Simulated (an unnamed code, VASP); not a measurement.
# Cross-check of B2O3 (Cmc2_1) between VASP and the unnamed code, part 2 of 2

One calculation is typed for both programs; each brings its own data sets. How far apart do they land? The cell is taken from a series of runs on this material, whose earlier steps may have relaxed, scaled, displaced or heated it; both programs get it as it stands.

VASP 6.6.1 and the unnamed code.

So far: Starting point; the unnamed code: single point, PBE0.

## Step 3: VASP: single point, PBE0

Level of this step: PBE0; plane waves and PAW (B, O) (VASP).

The same cell, functional and mesh now go to VASP, with its own data sets.

Lines of VASP's logs that name or quote its potential files are left out.

The run reads the wave functions of an earlier VASP run, which isn't shown here.

File INCAR:

```
SYSTEM = B2O3
PREC = Accurate
ENCUT = 520
EDIFF = 1E-06
NELM = 100
ISMEAR = 0
SIGMA = 0.01
LREAL = .FALSE.
ALGO = Normal
LHFCALC = .TRUE.
AEXX = 0.25
GGA = PE
LASPH = .TRUE.
NBANDS = 34
PRECFOCK = Fast
LORBIT = 11
LWAVE = .FALSE.
LCHARG = .FALSE.
ISIF = 2
```

File POSCAR:

```
B2O3
1.0
    3.9130682600     -2.3121251500      0.0000000000
    3.9130682600      2.3121251500      0.0000000000
    0.0000000000      0.0000000000      4.1344052200
B O
4 6
Direct
    0.0063300000      0.3239500000      0.5676900000
    0.9936700000      0.6760500000      0.0676900000
    0.3239500000      0.0063300000      0.0676900000
    0.6760500000      0.9936700000      0.5676900000
    0.7551900000      0.2448100000      0.5000100000
    0.2448100000      0.7551900000      0.0000100000
    0.9208900000      0.6603000000      0.4186000000
    0.0791100000      0.3397000000      0.9186000000
    0.6603000000      0.9208900000      0.9186000000
    0.3397000000      0.0791100000      0.4186000000
```

File KPOINTS:

```
Automatic mesh
0
Gamma
2 2 2
0 0 0
```

Potentials, in the order of the species: B and O (PBE family, release 64).

Launch:

```bash
> export OMP_NUM_THREADS=3
> mpirun -np 1 vasp_std
```

Numbers of over 12 decimals in the logs are rounded to 6 here.

Output:

```text
[banner, memory and clock lines left out]
running    1 mpi-ranks, on    1 nodes
 distrk:  each k-point on    1 cores,    1 groups
 distr:  one band on    1 cores,    1 groups
 Offloading initialized ...    1 GPUs detected
 POSCAR found type information on POSCAR B O
 POSCAR found :  2 types and      10 ions
 LDA part: xc-table for (Slater+PW92), standard interpolation
 found WAVECAR, reading the header
 POSCAR, INCAR and KPOINTS ok, starting setup
 FFT: planning ... GRIDC
 FFT: planning ... GRID_SOFT
 FFT: planning ... GRID
 reading WAVECAR
 the WAVECAR file was read successfully
 initial charge from wavefunction
 entering main loop
       N       E                     dE             d eps       ncg     rms          rms(c)
DAV:   1    -0.101513810379E+03   -0.10151E+03   -0.11908E+00   472   0.842E+00    0.900E-01
DAV:   2    -0.101524662276E+03   -0.10852E-01   -0.42002E-02   520   0.125E+00    0.605E-01
DAV:   3    -0.101519636095E+03    0.50262E-02   -0.48134E-03   494   0.425E-01    0.345E-01
DAV:   4    -0.101518667773E+03    0.96832E-03   -0.18750E-03   486   0.243E-01    0.205E-01
DAV:   5    -0.101518422070E+03    0.24570E-03   -0.26158E-04   486   0.102E-01    0.118E-01
DAV:   6    -0.101518340816E+03    0.81254E-04   -0.73579E-05   494   0.598E-02    0.658E-02
DAV:   7    -0.101518319759E+03    0.21057E-04   -0.19478E-05   504   0.332E-02    0.368E-02
DAV:   8    -0.101518313935E+03    0.58236E-05   -0.40777E-06   484   0.164E-02    0.212E-02
DAV:   9    -0.101518312332E+03    0.16030E-05   -0.10805E-06   354   0.836E-03    0.125E-02
DAV:  10    -0.101518311958E+03    0.37489E-06   -0.40671E-07   264   0.506E-03
   1 F= -.10151831E+03 E0= -.10151831E+03  d E =-.287372E-43
```

OUTCAR, selected parts (step 3):

```text
ion  position               nearest neighbor table
   1  0.006  0.324  0.568-   5 1.38   8 1.50  10 1.51   7 1.51
   2  0.994  0.676  0.068-   6 1.38   7 1.50   9 1.51   8 1.51
   3  0.324  0.006  0.068-   6 1.38  10 1.50   8 1.51   9 1.51
   4  0.676  0.994  0.568-   5 1.38   9 1.50   7 1.51  10 1.51
   5  0.755  0.245  0.500-   4 1.38   1 1.38
   6  0.245  0.755  0.000-   2 1.38   3 1.38
   7  0.921  0.660  0.419-   2 1.50   4 1.51   1 1.51
   8  0.079  0.340  0.919-   1 1.50   3 1.51   2 1.51
   9  0.660  0.921  0.919-   4 1.50   2 1.51   3 1.51
  10  0.340  0.079  0.419-   3 1.50   1 1.51   4 1.51

  LATTYP: Found a base centered orthorhombic cell.
 ALAT       =     4.6242503000
 B/A-ratio  =     1.6924119614
 C/A-ratio  =     0.8940703794

 Subroutine GETGRP returns: Found  4 space group operations
 (whereof  2 operations were pure point group operations)

The static configuration has the point symmetry C_1h.
 The point group associated with its full space group is C_2v.

 Found      6 irreducible k-points:

   k-points           NKPTS =      6   k-points in BZ     NKDIM =      8   number of bands    NBANDS=     34

   dimension x,y,z NGX =    36 NGY =   36 NGZ =   32
   dimension x,y,z NGXF=    72 NGYF=   72 NGZF=   64

   ENCUT  =  520.0 eV  38.22 Ry    6.18 a.u.   8.45  8.45  7.69*2*pi/ulx,y,z

   NELECT =      48.0000    total number of electrons

 k-points in reciprocal lattice and weights: Automatic mesh
   0.00000000  0.00000000  0.00000000       0.125
   0.50000000  0.00000000  0.00000000       0.250
   0.50000000  0.50000000  0.00000000       0.125
   0.00000000  0.00000000  0.50000000       0.125
   0.50000000  0.00000000  0.50000000       0.250
   0.50000000  0.50000000  0.50000000       0.125

  exchange ACFDT corr.  =         0.00000000  see jH, gK, PRB 81, 115126

 average (electrostatic) potential at core
       1 -26.3751       2 -26.3751       3 -26.3751       4 -26.3751       5 -64.0080
       6 -64.0080       7 -65.7250       8 -65.7250       9 -65.7250      10 -65.7250

 E-fermi :   1.0184

 k-point     1 :       0.0000    0.0000    0.0000
  band No.  band energies     occupation
    ...
     20      -0.5053      2.00000
     21      -0.4595      2.00000
     22       0.3813      2.00000
     23       0.6696      2.00000
     24       0.7623      2.00000
     25      12.4189      0.00000
     26      13.1162      0.00000
     27      13.6655      0.00000
     28      14.4757      0.00000
     29      14.8115      0.00000
    ...

 k-point     2 :       0.5000    0.0000    0.0000
  band No.  band energies     occupation
    ...
     20      -0.8414      2.00000
     21      -0.4555      2.00000
     22       0.2188      2.00000
     23       0.5385      2.00000
     24       0.7255      2.00000
     25      13.6224      0.00000
     26      13.7105      0.00000
     27      13.7833      0.00000
     28      14.5187      0.00000
     29      16.0439      0.00000
    ...

 k-point     3 :       0.5000    0.5000    0.0000
  band No.  band energies     occupation
    ...
     20      -0.1462      2.00000
     21       0.0574      2.00000
     22       0.1248      2.00000
     23       0.1414      2.00000
     24       0.5614      2.00000
     25      13.1592      0.00000
     26      13.6103      0.00000
     27      13.7862      0.00000
     28      14.2421      0.00000
     29      14.5978      0.00000
    ...

  Total       -1.6866617     -1.1779444     -1.1860039      0.0000000      0.0000000      0.0000000
  in kB      -36.1215831    -25.2268819    -25.3994836      0.0000000      0.0000000      0.0000000
  external PRESSURE =     -28.9159829 kB  Pullay stress =       0.0000000 kB

  energy-cutoff  :      520.00
  volume of cell :       74.81
      direct lattice vectors                 reciprocal lattice vectors
     3.913068260 -2.312125150  0.000000000     0.127776969 -0.216251270  0.000000000
     3.913068260  2.312125150  0.000000000     0.127776969  0.216251270 -0.000000000
     0.000000000  0.000000000  4.134405220    -0.000000000  0.000000000  0.241872760

 POSITION                                       TOTAL-FORCE (eV/Angst)
 -----------------------------------------------------------------------------------
      1.29241      0.73438      2.34706        -0.019009      0.025174      0.011941
      6.53373     -0.73438      0.27986         0.019009     -0.025174      0.011941
      1.29241     -0.73438      0.27986        -0.019009     -0.025174      0.011941
      6.53373      0.73438      2.34706         0.019009      0.025174      0.011941
      3.91307     -1.18006      2.06724         0.000000     -0.139404      0.137915
      3.91307      1.18006      0.00004         0.000000      0.139404      0.137915
      6.18730     -0.60252      1.73066        -0.015274      0.019116     -0.080898
      1.63883      0.60252      3.79786         0.015274     -0.019116     -0.080898
      6.18730      0.60252      3.79786        -0.015274     -0.019116     -0.080898
      1.63883     -0.60252      1.73066         0.015274      0.019116     -0.080898
 -----------------------------------------------------------------------------------
    total drift:                                0.000007      0.000001      0.000826

  FREE ENERGIE OF THE ION-ELECTRON SYSTEM (eV)
  ---------------------------------------------------
  free  energy   TOTEN  =      -101.5183119575 eV

  energy  without entropy=     -101.5183119575  energy(sigma->0) =     -101.51831196

 total charge
# of ion       s       p       d       tot
------------------------------------------
    1        0.661   1.314   0.000   1.975
    2        0.661   1.314   0.000   1.975
    3        0.661   1.314   0.000   1.975
    4        0.661   1.314   0.000   1.975
    5        1.556   3.769   0.000   5.325
    6        1.556   3.769   0.000   5.325
    7        1.549   3.744   0.000   5.293
    8        1.549   3.744   0.000   5.293
    9        1.549   3.744   0.000   5.293
   10        1.549   3.744   0.000   5.293
--------------------------------------------------
tot         11.951  27.771   0.000  39.722

[... 3 further parts left out ...]
```

The run ends at a pressure of -2.89 GPa, with forces up to 0.20 eV/Å.

## Step 4: Side by side

Known differences besides the potentials themselves: exact exchange at q = 0 is treated differently, which shows on coarse meshes; VASP keeps PBE cores, the unnamed code makes them for the functional; fixed occupations in the unnamed code, narrow Gaussian smearing in VASP; the cutoff is 420 eV in the unnamed code and 520 eV in VASP; VASP takes a coarser grid for exact exchange (PRECFOCK = Fast). Total energies have different zeros and are not compared.

Both answers:

```tsv
quantity	unnamed code	VASP	difference
gap on the k mesh (eV)	11.460	11.497	-0.038
```

Forces (eV/Å; atoms numbered as in POSCAR):

```tsv
atom	unnamed code x, y, z	VASP x, y, z
B1	-0.033, 0.004, 0.021	-0.019, 0.025, 0.012
B2	0.033, -0.004, 0.021	0.019, -0.025, 0.012
B3	-0.033, -0.004, 0.021	-0.019, -0.025, 0.012
B4	0.033, 0.004, 0.021	0.019, 0.025, 0.012
O5	0.000, -0.143, 0.144	0.000, -0.139, 0.138
O6	0.000, 0.143, 0.144	0.000, 0.139, 0.138
O7	-0.012, 0.020, -0.093	-0.015, 0.019, -0.081
O8	0.012, -0.020, -0.093	0.015, -0.019, -0.081
O9	-0.012, -0.020, -0.093	-0.015, -0.019, -0.081
O10	0.012, 0.020, -0.093	0.015, 0.019, -0.081
```

The forces differ by 11 meV/Å r.m.s., which is 18.2 % of the r.m.s. force of 0.061 eV/Å (both taken over all components). A gap on the mesh is an upper bound, since the band edges may lie between its points.

## Step 5: What came out

```yaml
r_m_s_force_difference_single_point_pbe0: 11 meV/Å
```

In words: The r.m.s. force difference is 11 meV/Å (single point, PBE0), within the 12 meV/Å picked in this series as the mark of a large difference. How closely two codes agree says nothing of how well the functional describes the real material.

[Lines on the potential files, build, host, timing and source positions are cut from VASP's logs without a mark.]

[Logs are printed without paths, hosts, clocks, repeated set-up lines and the standing remarks that a program may print on its own settings, such as how far it seeks lower states.]

[Hosts, paths, dates, database ids (printed as entryN), source tags and the programs' standing remarks are cut or masked in the printed files.]

[VASP runs that did not converge can be left out without a line of their own.]
